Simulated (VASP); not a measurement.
All values below come from HSE06 screened hybrid, VASP's PBE PAW potentials (set 64) (plane waves; VASP). For the first row: Numerical set-up: 520 eV cut-off, 6×6×6 Γ-centred mesh, Gaussian smearing of 0.050 eV, potentials Li_sv Br.

| system | energy (eV/atom) |
|---|---|
| LiBr (rock salt) | -3.8097 |
| Li atom | -0.4301 |
| Br atom | -1.0818 |

Atoms are spin-polarised in a large box without symmetry, with the spin fixed by Hund's rule, and may not be in the lowest state of each functional; no zero-point energy is added.

**Question.** What is the cohesive energy per atom of LiBr?

**Answer.** The references average (1×(-0.4301) + 1×(-1.0818))/2 = -0.7560 eV, so the cohesive energy is -0.7560 − (-3.8097) = 3.054 eV/atom. Measured: 3.265 eV/atom at 0 K (as given by Klaus Doll et al., Physical review. B, Condensed matter (1998), arXiv:cond-mat/9801031; zero-point energy (Debye) added).

The cell's shape comes from a PBE relaxation.
